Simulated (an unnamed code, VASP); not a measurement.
# YCBr in two plane-wave programs

Wanted: the spread between two codes on one cell, functional and k mesh.

Calculated with the unnamed code; plane waves, with VASP 6.6.1 beside it; single point at PBEsol, single point at LDA and single point at RPBE.

**1. The starting structure**

The cell holds 6 atoms: 2 Br, 2 Y and 2 C. Its edges and angles: a = 3.974 Å, b = 3.974 Å, c = 21.668 Å, α = 90.0°, β = 90.0°, γ = 56.9°. It derives from YCBr. As first built, before any earlier steps moved the atoms: kind sheets cut from a layered crystal; sheets 1. Vacuum lies along c.

As a file:

```cif
data_structure
_symmetry_space_group_name_H-M 'P 1'
_symmetry_Int_Tables_number 1
_cell_length_a 3.9741
_cell_length_b 3.9741
_cell_length_c 21.6676
_cell_angle_alpha 90.000
_cell_angle_beta 90.000
_cell_angle_gamma 56.938
_cell_volume 286.80
loop_
_atom_site_label
_atom_site_type_symbol
_atom_site_fract_x
_atom_site_fract_y
_atom_site_fract_z
_atom_site_occupancy
Br1 Br 0.48074 0.48074 0.65386 1
Br2 Br 0.04620 0.04620 0.34614 1
Y3 Y 0.13614 0.13614 0.56720 1
Y4 Y 0.39081 0.39081 0.43280 1
C5 C 0.84198 0.84198 0.51748 1
C6 C 0.68497 0.68497 0.48252 1
```

**2. VASP: single point, PBEsol**

A single point gives forces, pressure and levels at one fixed geometry, so differences don't come from the geometry; what else differs is listed under the comparison.

Lines of VASP's logs that name or quote its potential files are left out.

File INCAR:

```
SYSTEM = YCBr
PREC = Normal
ENCUT = 480
EDIFF = 1E-06
NELM = 120
ISMEAR = 0
SIGMA = 0.02
LREAL = .FALSE.
ALGO = Normal
GGA = PS
NBANDS = 28
LORBIT = 11
LWAVE = .FALSE.
LCHARG = .FALSE.
KPAR = 4
IDIPOL = 3
LDIPOL = .TRUE.
DIPOL = 0.5 0.5 0.5
LVHAR = .TRUE.
LVACPOTAV = .TRUE.
```

File POSCAR:

```
YCBr
1.0
    3.9741195070      0.0000000000      0.0000000000
    2.1680764830      3.3306261000      0.0000000000
    0.0000000000      0.0000000000     21.6675556976
Br Y C
2 2 2
Direct
    0.4807442180      0.4807442180      0.6538603570
    0.0462049410      0.0462049410      0.3461396430
    0.1361383490      0.1361383490      0.5672032610
    0.3908108100      0.3908108100      0.4327967390
    0.8419816560      0.8419816560      0.5174841820
    0.6849675040      0.6849675040      0.4825158180
```

File KPOINTS:

```
Automatic mesh
0
Gamma
8 8 1
0 0 0
```

The projector-augmented-wave data sets are Br, Y_sv and C (PBE family, release 64).

Run with:

```
$ mpirun -np 4 vasp_std
```

Numbers of over 12 decimals in the logs are rounded to 6 here.

What it wrote:

```text
[banner, memory and clock lines left out]
running    4 mpi-ranks, on    1 nodes
 distrk:  each k-point on    1 cores,    4 groups
 distr:  one band on    1 cores,    1 groups

 POSCAR found type information on POSCAR BrY C
 POSCAR found :  3 types and       6 ions
|                                                                             |
|               ----> ADVICE to this user running VASP <----                  |
|                                                                             |
|     You enforced a specific xc type in the INCAR file but a different       |
|     [... a line on the potential file left out ...]
|     I HOPE YOU KNOW WHAT YOU ARE DOING!                                     |
|                                                                             |

 LDA part: xc-table for (Slater+PW92), standard interpolation
 POSCAR, INCAR and KPOINTS ok, starting setup
 FFT: planning ... GRIDC
 FFT: planning ... GRID_SOFT
 FFT: planning ... GRID
 WAVECAR not read
 entering main loop
       N       E                     dE             d eps       ncg     rms          rms(c)
DAV:   1     0.303617662560E+03    0.30362E+03   -0.19262E+04  1352   0.123E+03
DAV:   2    -0.105127305273E+02   -0.31413E+03   -0.30879E+03  1508   0.294E+02
DAV:   3    -0.473025229520E+02   -0.36790E+02   -0.36523E+02  1808   0.841E+01
DAV:   4    -0.494592645288E+02   -0.21567E+01   -0.21527E+01  1900   0.203E+01
DAV:   5    -0.495385093076E+02   -0.79245E-01   -0.79195E-01  1728   0.357E+00    0.407E+01
DAV:   6    -0.432918303479E+02    0.62467E+01   -0.21810E+01  1428   0.209E+01    0.320E+01
DAV:   7    -0.435727868606E+02   -0.28096E+00   -0.84480E+00  1696   0.119E+01    0.936E+00
DAV:   8    -0.433538716994E+02    0.21892E+00   -0.32648E+00  1436   0.779E+00    0.152E+00
DAV:   9    -0.433115073766E+02    0.42364E-01   -0.39130E-01  1532   0.298E+00    0.814E-01
DAV:  10    -0.433160057713E+02   -0.44984E-02   -0.59228E-02  1844   0.103E+00    0.536E-01
DAV:  11    -0.433127288619E+02    0.32769E-02   -0.19849E-02  1472   0.605E-01    0.146E-01
DAV:  12    -0.433130064873E+02   -0.27763E-03   -0.23929E-03  1736   0.236E-01    0.813E-02
DAV:  13    -0.433132706778E+02   -0.26419E-03   -0.27841E-04  1744   0.649E-02    0.758E-02
DAV:  14    -0.433134964144E+02   -0.22574E-03   -0.29800E-04  1516   0.794E-02    0.227E-02
DAV:  15    -0.433136305454E+02   -0.13413E-03   -0.51754E-05  1464   0.306E-02    0.114E-02
DAV:  16    -0.433138207278E+02   -0.19018E-03   -0.33534E-05  1312   0.206E-02    0.374E-03
DAV:  17    -0.433138501789E+02   -0.29451E-04   -0.29142E-06  1328   0.680E-03    0.352E-03
DAV:  18    -0.433138853858E+02   -0.35207E-04   -0.19967E-06  1248   0.548E-03    0.269E-03
DAV:  19    -0.433138910238E+02   -0.56380E-05   -0.25186E-07   936   0.217E-03    0.140E-03
DAV:  20    -0.433138949900E+02   -0.39663E-05   -0.17139E-07   960   0.134E-03    0.876E-04
DAV:  21    -0.433138957292E+02   -0.73914E-06   -0.57726E-08   856   0.102E-03
|                                                                             |
|           W    W    AA    RRRRR   N    N  II  N    N   GGGG   !!!           |
|           W    W   A  A   R    R  NN   N  II  NN   N  G    G  !!!           |
|           W    W  A    A  R    R  N N  N  II  N N  N  G       !!!           |
|           W WW W  AAAAAA  RRRRR   N  N N  II  N  N N  G  GGG   !            |
|           WW  WW  A    A  R   R   N   NN  II  N   NN  G    G                |
|           W    W  A    A  R    R  N    N  II  N    N   GGGG   !!!           |
|                                                                             |
|     Did not find any points to average over, which means that no vacuum     |
|     field-free region was found. Please increase the size of  your cell     |
|     in the dimension of the dipole correction to obtain accurate            |
|     workfunction values.                                                    |
|                                                                             |

   1 F= -.43313896E+02 E0= -.43313501E+02  d E =-.789332E-03
```

Parts of OUTCAR (step 2):

```text
ion  position               nearest neighbor table
   1  0.481  0.481  0.654-   3 2.88   3 2.88   3 3.05
   2  0.046  0.046  0.346-   4 2.88   4 2.88   4 3.05
   3  0.136  0.136  0.567-   5 2.32   5 2.61   5 2.61   6 2.66   6 2.66   1 2.88   1 2.88   1 3.05
                             4 3.41   4 3.87   4 3.87
   4  0.391  0.391  0.433-   6 2.32   6 2.61   6 2.61   5 2.66   5 2.66   2 2.88   2 2.88   2 3.05
                             3 3.41   3 3.87   3 3.87
   5  0.842  0.842  0.517-   6 1.33   3 2.32   3 2.61   3 2.61   4 2.66   4 2.66
   6  0.685  0.685  0.483-   5 1.33   4 2.32   4 2.61   4 2.61   3 2.66   3 2.66

  LATTYP: Found a base centered orthorhombic cell.
 ALAT       =     3.7887810207
 B/A-ratio  =     1.8441565656
 C/A-ratio  =     5.7188725290

 Subroutine GETGRP returns: Found  4 space group operations
 (whereof  2 operations were pure point group operations)

The static configuration has the point symmetry C_1h.
 The point group associated with its full space group is C_2h.

 Found     21 irreducible k-points:

   k-points           NKPTS =     21   k-points in BZ     NKDIM =     21   number of bands    NBANDS=     28

   dimension x,y,z NGX =    24 NGY =   24 NGZ =  120
   dimension x,y,z NGXF=    48 NGYF=   48 NGZF=  240

   ENCUT  =  480.0 eV  35.28 Ry    5.94 a.u.   7.10  7.10 38.71*2*pi/ulx,y,z

   NELECT =      44.0000    total number of electrons

 k-points in reciprocal lattice and weights: Automatic mesh
   0.00000000  0.00000000  0.00000000       0.016
   0.12500000  0.00000000  0.00000000       0.062
   0.25000000  0.00000000  0.00000000       0.062
   0.37500000  0.00000000  0.00000000       0.062
   0.50000000  0.00000000  0.00000000       0.031
   0.12500000  0.12500000  0.00000000       0.031
   0.25000000  0.12500000  0.00000000       0.062
   0.37500000  0.12500000  0.00000000       0.062
   0.50000000  0.12500000  0.00000000       0.062
[...]
-0.37500000  0.37500000  0.00000000       0.031
   0.50000000  0.50000000  0.00000000       0.016

 dipolmoment           0.000000      0.000000      0.000000 electrons x Angstroem

 average (electrostatic) potential at core
       1 -67.4033       2 -67.4034       3 -41.4272       4 -41.4272       5 -55.8052
       6 -55.8052

 E-fermi :  -0.8685

 k-point     1 :       0.0000    0.0000    0.0000
  band No.  band energies     occupation
    ...
     19      -3.8892      2.00000
     20      -3.8596      2.00000
     21      -3.6503      2.00000
     22      -1.2953      2.00000
     23      -1.0428      2.00000
     24      -0.0467      0.00000
     25       1.1834      0.00000
     26       1.7918      0.00000
     27       1.9631      0.00000
     28       1.9868      0.00000

 k-point     2 :       0.1250    0.0000    0.0000
  band No.  band energies     occupation
    ...
     19      -4.1082      2.00000
     20      -3.9515      2.00000
     21      -3.8744      2.00000
     22      -1.5670      2.00000
     23      -0.8995      1.97176
     24       0.2061      0.00000
     25       1.5711      0.00000
     26       1.8203      0.00000
     27       2.0342      0.00000
     28       2.1580      0.00000

 k-point     3 :       0.2500    0.0000    0.0000
  band No.  band energies     occupation
    ...
     18      -4.5510      2.00000
     19      -4.5017      2.00000
     20      -4.2052      2.00000
     21      -4.0237      2.00000
     22      -2.1964      2.00000
     23      -0.3476      0.00000
     24       0.8784      0.00000
     25       1.5194      0.00000
     26       2.0991      0.00000
     27       2.3963      0.00000
    ...

  Total       -1.6965160     -1.8905460     -1.5503173      0.1490357      0.1067566      0.1968759
  in kB       -9.4774568    -10.5613905     -8.6607293      0.8325763      0.5963875      1.0998322
  external PRESSURE =      -9.5665255 kB  Pullay stress =       0.0000000 kB

  energy-cutoff  :      480.00
  volume of cell :      286.80
      direct lattice vectors                 reciprocal lattice vectors
     3.974119507  0.000000000  0.000000000     0.251628065 -0.163797698  0.000000000
     2.168076483  3.330626100  0.000000000     0.000000000  0.300243849  0.000000000
     0.000000000  0.000000000 21.667555698     0.000000000  0.000000000  0.046151952

 POSITION                                       TOTAL-FORCE (eV/Angst)
 -----------------------------------------------------------------------------------
      2.95283      1.60118     14.16756        -0.002921     -0.001584     -0.193432
      0.28380      0.15389      7.50000         0.002921      0.001584      0.193432
      0.83619      0.45343     12.28991         0.057411      0.031131     -0.081875
      2.40044      1.30164      9.37765        -0.057411     -0.031131      0.081875
      5.17162      2.80433     11.21262         0.064249      0.034839      0.016581
      4.20720      2.28137     10.45494        -0.064249     -0.034839     -0.016581
 -----------------------------------------------------------------------------------
    total drift:                                0.000043      0.000023      0.000031

  FREE ENERGIE OF THE ION-ELECTRON SYSTEM (eV)
  ---------------------------------------------------
  free  energy   TOTEN  =       -43.3138957292 eV

  energy  without entropy=      -43.3131063972  energy(sigma->0) =      -43.31350106

 vacuum level on the upper side and lower side of the slab         3.689         3.689

 total charge
# of ion       s       p       d       f       tot
--------------------------------------------------
    1        1.601   3.258   0.013   0.000   4.872
    2        1.601   3.258   0.013   0.000   4.872
    3        2.162   6.367   1.046   0.068   9.643
    4        2.162   6.367   1.046   0.068   9.643
    5        0.898   1.580   0.000   0.000   2.478
    6        0.898   1.580   0.000   0.000   2.478
--------------------------------------------------
tot          9.322  22.409   2.119   0.135  33.985

[... 3 further parts left out ...]
```

**3. The unnamed code: single point, PBEsol**

The unnamed code runs on its default PAW (the set named soft_2) files.

The same cell, functional, mesh and smearing now go to the unnamed code, which takes its cutoff from its data sets.

File input.yaml:

```yaml
crystal:
  lattice:
    - [3.974119507, 0.0, 0.0]
    - [2.168076483, 3.3306261, 0.0]
    - [0.0, 0.0, 21.6675556976]
  atoms:
    - { symbol: Br, position: [0.480744218, 0.480744218, 0.653860357] }
    - { symbol: Br, position: [0.046204941, 0.046204941, 0.346139643] }
    - { symbol: "Y", position: [0.136138349, 0.136138349, 0.567203261] }
    - { symbol: "Y", position: [0.39081081, 0.39081081, 0.432796739] }
    - { symbol: C, position: [0.841981656, 0.841981656, 0.517484182] }
    - { symbol: C, position: [0.684967504, 0.684967504, 0.482515818] }
hamiltonian:
  xc: pbesol
  pseudopotentials: { kind: paw }
kpoints:
  mp_grid: { grid: [8, 8, 1] }
scf:
  occupations: { method: gaussian, width: 0.02 }
  n_extra_bands: 5
efield:
  axis: 3
  dipole_correction: true
  ramp_width: 0.04
output:
  forces: true
  eigenvalues: true
  write_density: true
  write_potential: true
  elf: true
  volumetric_format: npy
```

Run with:

```
$ dft run input.yaml --threads 4 --pin off --max-ram 9216MiB --backend cpu --events-out ev --progress --plain --runs-dir out
```

What it wrote:

```text
scf.n_extra_bands = 5 over 22 filled bands (N_el = 44.0): the run solves 27 bands
Engine: dft, x86_64-unknown-linux-gnu
Pseudopotentials: kind: paw
Pseudopotential: Br, paw, valence charge 7, recommended cutoff 420 eV (normal), Br.paw
Pseudopotential: Y, paw, valence charge 11, recommended cutoff 420 eV (normal), Y.paw
Pseudopotential: C, paw, valence charge 4, recommended cutoff 420 eV (normal), C.paw
Functional definition: PBEsol
  exchange = pbesol_x
  correlation = pbesol_c
Crystal: 6 atoms, lattice volume = 286.798 Å³
Basis set: ecut = 420 eV, 5633 PW (Γ), exchange–correlation on 54×54×300 points (8 copies of the dense FFT grid, shifted against one another)
Bands: 27, of which v1, the nominal top of the filled ones, is band 22 counted from 1 (21 counted from 0)
Symmetry: 2 space group operations
k-points: 21 of 64 (time reversal used)
Non-local potential: Br, projectors of the file, l = 0: 2, l = 1: 2, l = 2: 2
Non-local potential: Y, projectors of the file, l = 0: 3, l = 1: 2, l = 2: 2, l = 3: 1
Non-local potential: C, projectors of the file, l = 0: 2, l = 1: 2, l = 2: 1
PAW form: soft (Blöchl's): semilocal exchange-correlation on the pseudo side does not see the compensation charge
PAW frozen core: Br, regenerated for the run's functional, and the local potential with it (the file was generated under x = pbe(κ = 0.804, μ = 0.219515), c = pbe(β = 0.066725))
PAW frozen core: Y, regenerated for the run's functional, and the local potential with it (the file was generated under x = pbe(κ = 0.804, μ = 0.219515), c = pbe(β = 0.066725))
PAW frozen core: C, regenerated for the run's functional, and the local potential with it (the file was generated under x = pbe(κ = 0.804, μ = 0.219515), c = pbe(β = 0.066725))
PAW one-centre angular grid: Br, 110 points (default); XC on 64 Gauss nodes
PAW one-centre angular grid: Y, 590 points (default); XC on 64 Gauss nodes
PAW one-centre angular grid: C, 110 points (default); XC on 64 Gauss nodes
Initial density: superposition of atomic densities (neutral atoms: chi_scale 0, normalization atom), corrected by the library's trained network
Initial wavefunctions: pseudopotential atomic-orbital guess
Functional: x = pbesol(κ = 0.804, μ = 0.123457), c = pbesol(β = 0.046)
SCF iter   1: F=—  HF=-13563.173143 eV  |F-HF|=—  |Δ(HF+E_count)|=         —  Δρ=2.69e-3  dr2=2.66e-2  ethr=1.77e-3  p=-0.000 e·Å  D=-3.36e-11 V/Å  ΔV_dip=0.00 eV  dr2_dipole=3.11e-9  V_vac-E_F(+/−)=4.67/4.67 eV  ⟨swp⟩=9.4  Hψ=3369  notcnv=0
efield: sawtooth ramp at fractional position 0.9800 (placed from the atoms, in the widest stretch of the axis that holds none; the zero of the levels goes with the place), width 0.0400; the density the first Hamiltonian is built on has a dipole p = -0.000 e·Å; the dipole correction subtracts the counter field D = -3.36e-11 V/Å, which shifts the + side's vacuum level by +0.00 eV against the − side's; the planar-averaged density in the ramp window peaks in size at 4.6e-6 e/Å³
preconditioner: auto → LDOS  [insulator: Δε(μ)=0.049 eV  Ē_g=8.930 eV  σ=0.020 eV  W_gap=0.80  n_scr=42 (ndim 8)  ℏωp=11.6 eV  f_vac=0.544  D(μ)=3.59/eV (n_scr^D=10)  ε∞_Penn≈2.7  β→1.0]
SCF iter   2: F=—  HF=-13563.170204 eV  |F-HF|=—  |Δ(HF+E_count)|=   2.94e-3  Δρ=1.07e-3  dr2=2.74e-3  ethr=6.05e-5  p=-0.000 e·Å  D=-3.44e-6 V/Å  ΔV_dip=0.00 eV  dr2_dipole=4.81e-9  V_vac-E_F(+/−)=4.53/4.53 eV  ⟨swp⟩=3.0  Hψ=1126  notcnv=0  defer=15
SCF iter   3: F=—  HF=-13563.169996 eV  |F-HF|=—  |Δ(HF+E_count)|=   2.07e-4  Δρ=3.13e-4  dr2=5.71e-4  ethr=6.23e-6  p=-0.000 e·Å  D=-1.15e-5 V/Å  ΔV_dip=0.00 eV  dr2_dipole=6.43e-9  V_vac-E_F(+/−)=4.56/4.56 eV  ⟨swp⟩=3.0  Hψ=1228  notcnv=0  defer=15
SCF iter   4: F=—  HF=-13563.169931 eV  |F-HF|=—  |Δ(HF+E_count)|=   6.58e-5  Δρ=1.33e-4  dr2=1.04e-4  ethr=1.30e-6  p=-0.000 e·Å  D=-2.06e-6 V/Å  ΔV_dip=0.00 eV  dr2_dipole=7.35e-10  V_vac-E_F(+/−)=4.55/4.55 eV  ⟨swp⟩=2.0  Hψ=764  notcnv=0  defer=15
SCF iter   5: F=—  HF=-13563.169920 eV  |F-HF|=—  |Δ(HF+E_count)|=   1.06e-5  Δρ=3.99e-5  dr2=7.75e-6  ethr=2.36e-7  p=-0.000 e·Å  D=-6.19e-6 V/Å  ΔV_dip=0.00 eV  dr2_dipole=2.28e-9  V_vac-E_F(+/−)=4.55/4.55 eV  ⟨swp⟩=2.0  Hψ=791  notcnv=0  defer=15
SCF iter   6: F=—  HF=-13563.169959 eV  |F-HF|=—  |Δ(HF+E_count)|=   3.90e-5  Δρ=1.38e-5  dr2=1.44e-6  ethr=1.76e-8  p=-0.000 e·Å  D=-2.26e-6 V/Å  ΔV_dip=0.00 eV  dr2_dipole=5.23e-10  V_vac-E_F(+/−)=4.55/4.55 eV  ⟨swp⟩=2.4  Hψ=925  notcnv=0  defer=15
SCF iter   7: F=-13563.169959 eV  HF=-13563.169959 eV  |F-HF|=2.92e-8  |Δ(HF+E_count)|=   1.04e-7  Δρ=3.92e-6  dr2=7.13e-8  ethr=2.27e-10  p=-0.000 e·Å  D=-2.86e-6 V/Å  ΔV_dip=0.00 eV  dr2_dipole=4.49e-10  V_vac-E_F(+/−)=4.55/4.55 eV  ⟨swp⟩=14.9  Hψ=5437  notcnv=0
SCF 1 converged in 7 iterations: F = -13563.169959 eV  dr2 = 7.13e-8
  greatest PAW one-centre occupation: 0.992 electrons in one spin orbital (limit 2), on the Y atom at site 3 (counted from 0), in its partial waves of l = 0
WARN: The input density's exchange-correlation potential varies sharply where the density is thin. Do not read a vacuum level from v_tot or v_xc, or from such a field of the output density. On a cell that repeats whose density bears no net charge and no dipole along the vacuum's axis use v_es (v_loc + v_h of the components); under efield.dipole_correction with no amplitude use v_es + v_field, which holds any external [...]
SCF converged after 7 iterations
Free energy (F): -13563.169959 eV
Harris-Foulkes:  -13563.169959 eV  (|F-HF|=2.92e-8)
Internal energy: -13563.169153 eV  (E = F + TS)
E sigma→0 (E₀):  -13563.169556 eV
Entropy (-TS):   -0.000805 eV (-0.134 meV/atom)
Fermi energy:    1.162059 eV
Dipole field:    D = 0.000021 V/Å  (p = 0.000033 e·Å, saw-weighted, corrected)
Work function:   Φ+ = 4.5530 eV   Φ− = 4.5535 eV
Levels:          The Fermi level and band energies are counted from a zero that moves with the ramp; work functions are not
--- Per-component energies (eV) ---
  E_band       = -575.904260
  E_kinetic    = 1053.810982
  E_local      = -21785.885815  (includes V_loc(G=0)·N_el)
  E_nonlocal   = 298.582600
  E_hartree    = 10363.646248
  E_xc         = -963.576839
  E_vxc        = -724.869866  (∫ρ·V_xc dr)
  E_paw        = -10142.363053  (= ΣΔE_a)
  E_vpaw       = -144.855075  (= ΣTr[D̂ρ^β])
  E_aug_tail   = 0.000019  (compensation charges beyond the density's cutoff)
  E_efield     = 0.000000  (sawtooth field / dipole correction)
  E_vefield    = 0.000000  (∫n·V_field dr)
  E_ewald      = 7612.092417
  E_core_change = 0.524287  (= ΣΔE_core)
  E_smearing   = -0.000805  (= −TS)
  E_closure    = -0.000000  (closes the sum)
  Σ components = -13563.169959   (vs F -13563.169959, Δ=0.00e0)
--- Forces (eV/Å), atoms counted from 1 ---
  atom   1  Br    -0.00391106    -0.00212078    -0.19561441
  atom   2  Br     0.00390909     0.00211971     0.19560275
  atom   3  Y      0.06061421     0.03286826    -0.07815124
  atom   4  Y     -0.06060914    -0.03286551     0.07818808
  atom   5  C     -0.03518720    -0.01908038    -0.06033267
  atom   6  C      0.03518396     0.01907862     0.06029237
  max |Σ_I F_I| component: 1.51e-5 eV/Å
--- Band table (eV; the first three rows and the last of 21) ---
  k-point 0: bands = [... 18 lower, -1.8637, -1.8367, -1.6243, 0.7347, 0.9870, 1.9846, 3.2137, 3.8246, ... 1 higher]
  k-point 1: bands = [... 18 lower, -2.0822, -1.9254, -1.8527, 0.4628, 1.1306, 2.2372, 3.6014, 3.8505, ... 1 higher]
  k-point 2: bands = [... 18 lower, -2.4748, -2.1792, -2.0038, -0.1669, 1.6828, 2.9095, 3.5496, 4.1291, ... 1 higher]
  k-point 20: bands = [... 18 lower, -2.2459, -2.1131, -1.7699, 0.7020, 3.1741, 3.4206, 4.1006, 4.3465, ... 1 higher]
```

Wall time 3.5 s (4 threads of Intel Xeon Platinum 8488C (Sapphire Rapids), shared host); peak memory 0.68 GiB; 13 s of CPU time.

(Continued in part 2 of 2.)

[Lines on the potential files, build, host, timing and source positions are cut from VASP's logs without a mark.]

[Logs are printed without paths, hosts, clocks, repeated set-up lines and the standing remarks that a program may print on its own settings, such as how far it seeks lower states.]

[Hosts, paths, dates, database ids (printed as entryN), source tags and the programs' standing remarks are cut or masked in the printed files.]
